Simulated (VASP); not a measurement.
# LaI3 in VASP: single point with PBEsol+D3(BJ)+U

Aim: the single point of LaI3 with PBEsol+D3(BJ)+U.

Everything below comes from runs of VASP 6.6.1. Logs are shortened: lines on timing, memory, paths and dates and some standing lists are left out, and cuts for length are marked.

## Step 1: The cell of the first run

The cell holds a slab with vacuum, 8 atoms: a = 9.879 Å, b = 4.306 Å, c = 19.804 Å, α = 90.00°, β = 90.00°, γ = 90.00°.

## Step 2: Single point, PBEsol+D3(BJ)+U

Contents of INCAR:

```
SYSTEM = LaI3
PREC = Accurate ; ENCUT = 520
EDIFF = 1E-6 ; ISMEAR = -1
SIGMA = 0.02 ; LREAL = .False.
LASPH = .True. ; NELM = 150
ALGO = Normal ; ISIF = 2
LWAVE = .False. ; LCHARG = .False.
LMAXMIX = 6 ; LDAU = .True.
LDAUTYPE = 2 ; LDAUL = -1 3
LDAUU = 0 6 ; LDAUJ = 0 0
LDAUPRINT = 1 ; GGA = PS
IVDW = 12 ; NBANDS = 42
```

Contents of KPOINTS:

```
regular mesh
0
Gamma
  2 6 1
  0 0 0
```

Contents of POSCAR:

```
LaI3
1.0
    9.8786895386      0.0000000000      0.0000000000
    0.0000000000      4.3055443762      0.0000000000
    0.0000000000      0.0000000000     19.8037981544
I La
6 2
Direct
    0.7500000000      0.5000000000      0.6242160441
    0.0641114735      0.0000000000      0.5751978648
    0.4358885265      0.0000000000      0.5751978648
    0.9358885265      0.5000000000      0.4248021352
    0.5641114735      0.5000000000      0.4248021352
    0.2500000000      0.0000000000      0.3757839559
    0.7500000000      0.0000000000      0.5069943708
    0.2500000000      0.5000000000      0.4930056292
```

Potentials or basis: VASP PAW PBE potentials, release 64 (I, La).

Command:

```bash
$ cat potpaw_PBE.64/I/POTCAR potpaw_PBE.64/La/POTCAR > POTCAR
$ mpirun -np 1 vasp_std > vasp.out
```

OUTCAR:

```text
SYSTEM = LaI3
   PREC = Accurate
   ENCUT = 520
   EDIFF = 1E-6
   ISMEAR = -1
   LREAL = .False.
   LASPH = .True.
   NELM = 150
   ISIF = 2
   GGA = PS
   IVDW = 12
 IVDW          = 12

 ion  position               nearest neighbor table
   1  0.750  0.500  0.624-   7 3.17   7 3.17
   2  0.064  0.000  0.575-   8 3.26   8 3.26   7 3.38
   3  0.436  0.000  0.575-   8 3.26   8 3.26   7 3.38
   4  0.936  0.500  0.425-   7 3.26   7 3.26   8 3.38
   5  0.564  0.500  0.425-   7 3.26   7 3.26   8 3.38
   6  0.250  0.000  0.376-   8 3.17   8 3.17
   7  0.750  0.000  0.507-   1 3.17   1 3.17   5 3.26   4 3.26   4 3.26   5 3.26   3 3.38   2 3.38

   8  0.250  0.500  0.493-   6 3.17   6 3.17   2 3.26   2 3.26   3 3.26   3 3.26   4 3.38   5 3.38

  LATTYP: Found a simple orthorhombic cell.
 ALAT       =     4.3055443762
 B/A-ratio  =     2.2944112696
 C/A-ratio  =     4.5996037723

  Lattice vectors:

 A1 = (   0.0000000000,  -4.3055443762,   0.0000000000)
 A2 = (   9.8786895386,   0.0000000000,   0.0000000000)
 A3 = (   0.0000000000,   0.0000000000,  19.8037981544)

Analysis of symmetry for initial positions (statically):
=====================================================================
 Subroutine PRICEL returns:
 Original cell was already a primitive cell.

 Routine SETGRP: Setting up the symmetry group for a
 simple orthorhombic supercell.

 Subroutine GETGRP returns: Found  8 space group operations
 (whereof  2 operations were pure point group operations)
 out of a pool of  8 trial point group operations.

The static configuration has the point symmetry C_1h.
 The point group associated with its full space group is D_2h.

Analysis of symmetry for dynamics (positions and initial velocities):
=====================================================================
 Subroutine PRICEL returns:
 Original cell was already a primitive cell.

 Routine SETGRP: Setting up the symmetry group for a
 simple orthorhombic supercell.

 Subroutine GETGRP returns: Found  8 space group operations
 (whereof  2 operations were pure point group operations)
 out of a pool of  8 trial point group operations.

The dynamic configuration has the point symmetry C_1h.
 The point group associated with its full space group is D_2h.

 Subroutine INISYM returns: Found  8 space group operations
 (whereof  2 operations are pure point group operations),
 and found     1 'primitive' translations

----------------------------------------------------------------------------------------

                                     Primitive cell

  volume of cell :     842.3176

  direct lattice vectors                    reciprocal lattice vectors
[... 160 lines left out ...]
  o =  0.0065  v =  0.0000  0.0000  0.0000 -0.1301 -0.0000 -0.9915  0.0000  0.0000  0.0000  0.0000  0.0000  0.0000  0.0000  0.0000      0.0000  0.0000  0.0000  0.0000  0.0000  0.0000  0.0000  0.0000  0.0000  0.0000  0.0000  0.0000  0.0000  0.0000
  o =  0.0065  v =  0.0000  0.0000  0.0000  0.0000  0.0000  0.0000  0.0000  0.0000  0.0000  0.0000 -0.1301 -0.0000 -0.9915  0.0000      0.0000  0.0000  0.0000  0.0000  0.0000  0.0000  0.0000  0.0000  0.0000  0.0000  0.0000  0.0000  0.0000  0.0000
  o =  0.0086  v =  0.0000  1.0000  0.0000  0.0000 -0.0000  0.0000  0.0000  0.0000  0.0000  0.0000  0.0000  0.0000  0.0000  0.0000      0.0000  0.0000  0.0000  0.0000  0.0000  0.0000  0.0000  0.0000  0.0000  0.0000  0.0000  0.0000  0.0000  0.0000
  o =  0.0086  v =  0.0000  0.0000  0.0000  0.0000  0.0000  0.0000  0.0000  0.0000  1.0000  0.0000  0.0000 -0.0000  0.0000  0.0000      0.0000  0.0000  0.0000  0.0000  0.0000  0.0000  0.0000  0.0000  0.0000  0.0000  0.0000  0.0000  0.0000  0.0000

atom =   8  type =  2  l = 3

 onsite density matrix

spin component  1

  0.0028  0.0000 -0.0007  0.0000 -0.0000  0.0000 -0.0000
  0.0000  0.0086  0.0000  0.0000  0.0000 -0.0000  0.0000
 -0.0007  0.0000  0.0057  0.0000 -0.0000 -0.0000 -0.0000
  0.0000  0.0000  0.0000  0.0042 -0.0000  0.0003 -0.0000
 -0.0000  0.0000 -0.0000 -0.0000  0.0020  0.0000 -0.0010
  0.0000 -0.0000 -0.0000  0.0003  0.0000  0.0064  0.0000
 -0.0000  0.0000 -0.0000 -0.0000 -0.0010  0.0000  0.0058

spin component  2

  0.0028  0.0000 -0.0007  0.0000 -0.0000  0.0000 -0.0000
  0.0000  0.0086  0.0000  0.0000  0.0000 -0.0000  0.0000
 -0.0007  0.0000  0.0057  0.0000 -0.0000 -0.0000 -0.0000
  0.0000  0.0000  0.0000  0.0042 -0.0000  0.0003 -0.0000
 -0.0000  0.0000 -0.0000 -0.0000  0.0020  0.0000 -0.0010
  0.0000 -0.0000 -0.0000  0.0003  0.0000  0.0064  0.0000
 -0.0000  0.0000 -0.0000 -0.0000 -0.0010  0.0000  0.0058

 occupancies and eigenvectors

  o =  0.0018  v = -0.0000 -0.0000 -0.0000 -0.0000 -0.9707 -0.0000 -0.2401  0.0000  0.0000  0.0000  0.0000  0.0000  0.0000  0.0000      0.0000  0.0000  0.0000  0.0000  0.0000  0.0000  0.0000  0.0000  0.0000  0.0000  0.0000  0.0000  0.0000  0.0000
  o =  0.0018  v =  0.0000  0.0000  0.0000  0.0000  0.0000  0.0000  0.0000 -0.0000 -0.0000 -0.0000 -0.0000 -0.9707 -0.0000 -0.2401      0.0000  0.0000  0.0000  0.0000  0.0000  0.0000  0.0000  0.0000  0.0000  0.0000  0.0000  0.0000  0.0000  0.0000
  o =  0.0026  v =  0.9744 -0.0000  0.2247 -0.0000 -0.0000 -0.0000  0.0000  0.0000  0.0000  0.0000  0.0000  0.0000  0.0000  0.0000      0.0000  0.0000  0.0000  0.0000  0.0000  0.0000  0.0000  0.0000  0.0000  0.0000  0.0000  0.0000  0.0000  0.0000
  o =  0.0026  v =  0.0000  0.0000  0.0000  0.0000  0.0000  0.0000  0.0000  0.9744 -0.0000  0.2247 -0.0000 -0.0000 -0.0000  0.0000      0.0000  0.0000  0.0000  0.0000  0.0000  0.0000  0.0000  0.0000  0.0000  0.0000  0.0000  0.0000  0.0000  0.0000
  o =  0.0041  v =  0.0000  0.0000 -0.0000  0.9915 -0.0000 -0.1301 -0.0000  0.0000  0.0000  0.0000  0.0000  0.0000  0.0000  0.0000      0.0000  0.0000  0.0000  0.0000  0.0000  0.0000  0.0000  0.0000  0.0000  0.0000  0.0000  0.0000  0.0000  0.0000
  o =  0.0041  v =  0.0000  0.0000  0.0000  0.0000  0.0000  0.0000  0.0000  0.0000  0.0000 -0.0000  0.9915 -0.0000 -0.1301 -0.0000      0.0000  0.0000  0.0000  0.0000  0.0000  0.0000  0.0000  0.0000  0.0000  0.0000  0.0000  0.0000  0.0000  0.0000
  o =  0.0059  v =  0.0000  0.0000  0.0000  0.0000  0.0000  0.0000  0.0000 -0.2247 -0.0000  0.9744  0.0000 -0.0000  0.0000  0.0000      0.0000  0.0000  0.0000  0.0000  0.0000  0.0000  0.0000  0.0000  0.0000  0.0000  0.0000  0.0000  0.0000  0.0000
  o =  0.0059  v = -0.2247 -0.0000  0.9744  0.0000 -0.0000  0.0000  0.0000  0.0000  0.0000  0.0000  0.0000  0.0000  0.0000  0.0000      0.0000  0.0000  0.0000  0.0000  0.0000  0.0000  0.0000  0.0000  0.0000  0.0000  0.0000  0.0000  0.0000  0.0000
  o =  0.0060  v =  0.0000  0.0000  0.0000  0.0000  0.0000  0.0000  0.0000  0.0000  0.0000 -0.0000  0.0000 -0.2401  0.0000  0.9707      0.0000  0.0000  0.0000  0.0000  0.0000  0.0000  0.0000  0.0000  0.0000  0.0000  0.0000  0.0000  0.0000  0.0000
  o =  0.0060  v =  0.0000  0.0000 -0.0000  0.0000 -0.2401  0.0000  0.9707  0.0000  0.0000  0.0000  0.0000  0.0000  0.0000  0.0000      0.0000  0.0000  0.0000  0.0000  0.0000  0.0000  0.0000  0.0000  0.0000  0.0000  0.0000  0.0000  0.0000  0.0000
  o =  0.0065  v =  0.0000  0.0000  0.0000  0.0000  0.0000  0.0000  0.0000 -0.0000 -0.0000  0.0000 -0.1301 -0.0000 -0.9915  0.0000      0.0000  0.0000  0.0000  0.0000  0.0000  0.0000  0.0000  0.0000  0.0000  0.0000  0.0000  0.0000  0.0000  0.0000
  o =  0.0065  v = -0.0000 -0.0000  0.0000 -0.1301 -0.0000 -0.9915  0.0000  0.0000  0.0000  0.0000  0.0000  0.0000  0.0000  0.0000      0.0000  0.0000  0.0000  0.0000  0.0000  0.0000  0.0000  0.0000  0.0000  0.0000  0.0000  0.0000  0.0000  0.0000
  o =  0.0086  v =  0.0000 -1.0000 -0.0000  0.0000 -0.0000  0.0000  0.0000  0.0000  0.0000  0.0000  0.0000  0.0000  0.0000  0.0000      0.0000  0.0000  0.0000  0.0000  0.0000  0.0000  0.0000  0.0000  0.0000  0.0000  0.0000  0.0000  0.0000  0.0000
  o =  0.0086  v =  0.0000  0.0000  0.0000  0.0000  0.0000  0.0000  0.0000  0.0000 -1.0000 -0.0000  0.0000 -0.0000  0.0000  0.0000      0.0000  0.0000  0.0000  0.0000  0.0000  0.0000  0.0000  0.0000  0.0000  0.0000  0.0000  0.0000  0.0000  0.0000

 number of electron      64.0000001 magnetization

 Free energy of the ion-electron system (eV)
  ---------------------------------------------------
  ext. energy  EPLUGINS =         0.00000000
  ---------------------------------------------------
  free energy    TOTEN  =       -32.77315405 eV

  energy without entropy =      -32.77315405  energy(sigma->0) =      -32.77315405

 E-fermi :  -1.7494     XC(G=0):  -3.6531

 val. band max:       -2.2398062681   @ k =   0.0000   0.0000   0.0000
 cond. band min:      -0.2760494361   @ k =   0.0000   0.0000   0.0000
 fundamental gap:      1.9637568320
 Fermi energy:        -1.7494123009

 k-point     1 :       0.0000    0.0000    0.0000
  band No.  band energies     occupation
      1     -34.8022      2.00000
      2     -34.8002      2.00000
      3     -18.6208      2.00000
      4     -18.6102      2.00000
      5     -18.5776      2.00000
      6     -18.4470      2.00000
[... 349 lines left out ...]
     41       2.3467      0.00000
     42       2.3867      0.00000

------------------------ aborting loop because EDIFF is reached ----------------------------------------

 Edisp (eV)   -1.85995

 E8    (eV) :    -1.3423

  FORCE on cell =-STRESS in cart. coord.  units (eV):
  Direction    XX          YY          ZZ          XY          YZ          ZX
  --------------------------------------------------------------------------------------
  -------------------------------------------------------------------------------------
  Total      -0.54767    -0.20331    -0.30525    -0.00000     0.00000    -0.00000
  in kB      -1.04172    -0.38672    -0.58062    -0.00000     0.00000    -0.00000
  external pressure =       -0.67 kB  Pullay stress =        0.00 kB

 VOLUME and BASIS-vectors are now :
 -----------------------------------------------------------------------------
  energy-cutoff  :      520.00
  volume of cell :      842.32
      direct lattice vectors                 reciprocal lattice vectors
     9.878689539  0.000000000  0.000000000     0.101228002  0.000000000  0.000000000
     0.000000000  4.305544376  0.000000000     0.000000000  0.232258668  0.000000000
     0.000000000  0.000000000 19.803798154     0.000000000  0.000000000  0.050495364

 POSITION                                       TOTAL-FORCE (eV/Angst)
 -----------------------------------------------------------------------------------
      7.40902      2.15277     12.36185        -0.000000      0.000000     -0.035419
      0.63334      0.00000     11.39110         0.007969     -0.000000     -0.016363
      4.30601      0.00000     11.39110        -0.007969      0.000000     -0.016363
      9.24535      2.15277      8.41270        -0.007969      0.000000      0.016363
      5.57268      2.15277      8.41270         0.007969     -0.000000      0.016363
      2.46967      0.00000      7.44195        -0.000000      0.000000      0.035419
      7.40902      0.00000     10.04041        -0.000000      0.000000      0.022842
      2.46967      2.15277      9.76338        -0.000000     -0.000000     -0.022842
 -----------------------------------------------------------------------------------
    total drift:                                0.000000     -0.000000     -0.000000

  FREE ENERGIE OF THE ION-ELECTRON SYSTEM (eV)
  ---------------------------------------------------
  free  energy   TOTEN  =       -34.6331032965 eV

  energy  without entropy=      -34.6331032965  energy(sigma->0) =      -34.63310330
```

Run time: 9.2 min. Hardware: 1 thread of Intel Xeon Platinum 8375C at 2.90GHz (Ice Lake), shared host; peak memory 0.87 GiB.

What came out:

```
Free energy                : -34.6331 eV
Largest force              : 0.035 eV/Å
Band gap on the k mesh     : 1.96 eV
Dispersion energy per atom : -0.232 eV
```

Forces on the atoms (eV/Å):
```
I    0.000  0.000 -0.035
I    0.008  0.000 -0.016
I   -0.008  0.000 -0.016
I   -0.008  0.000  0.016
I    0.008  0.000  0.016
I    0.000  0.000  0.035
La   0.000  0.000  0.023
La   0.000  0.000 -0.023
```

Eigenvalues of the final occupation matrices:
```csv
site,spin,trace,eigenvalues
site 7 f,1,0.04,0.00 0.00 0.00 0.01 0.01 0.01 0.01
site 7 f,2,0.04,0.00 0.00 0.00 0.01 0.01 0.01 0.01
site 8 f,1,0.04,0.00 0.00 0.00 0.01 0.01 0.01 0.01
site 8 f,2,0.04,0.00 0.00 0.00 0.01 0.01 0.01 0.01
```

Caveat: there is no dipole correction, which matters where the two faces differ; the PAW data sets were made with another functional, which shifts forces and pressure a little; spin-orbit coupling is left out, which moves the levels of the heavy elements.
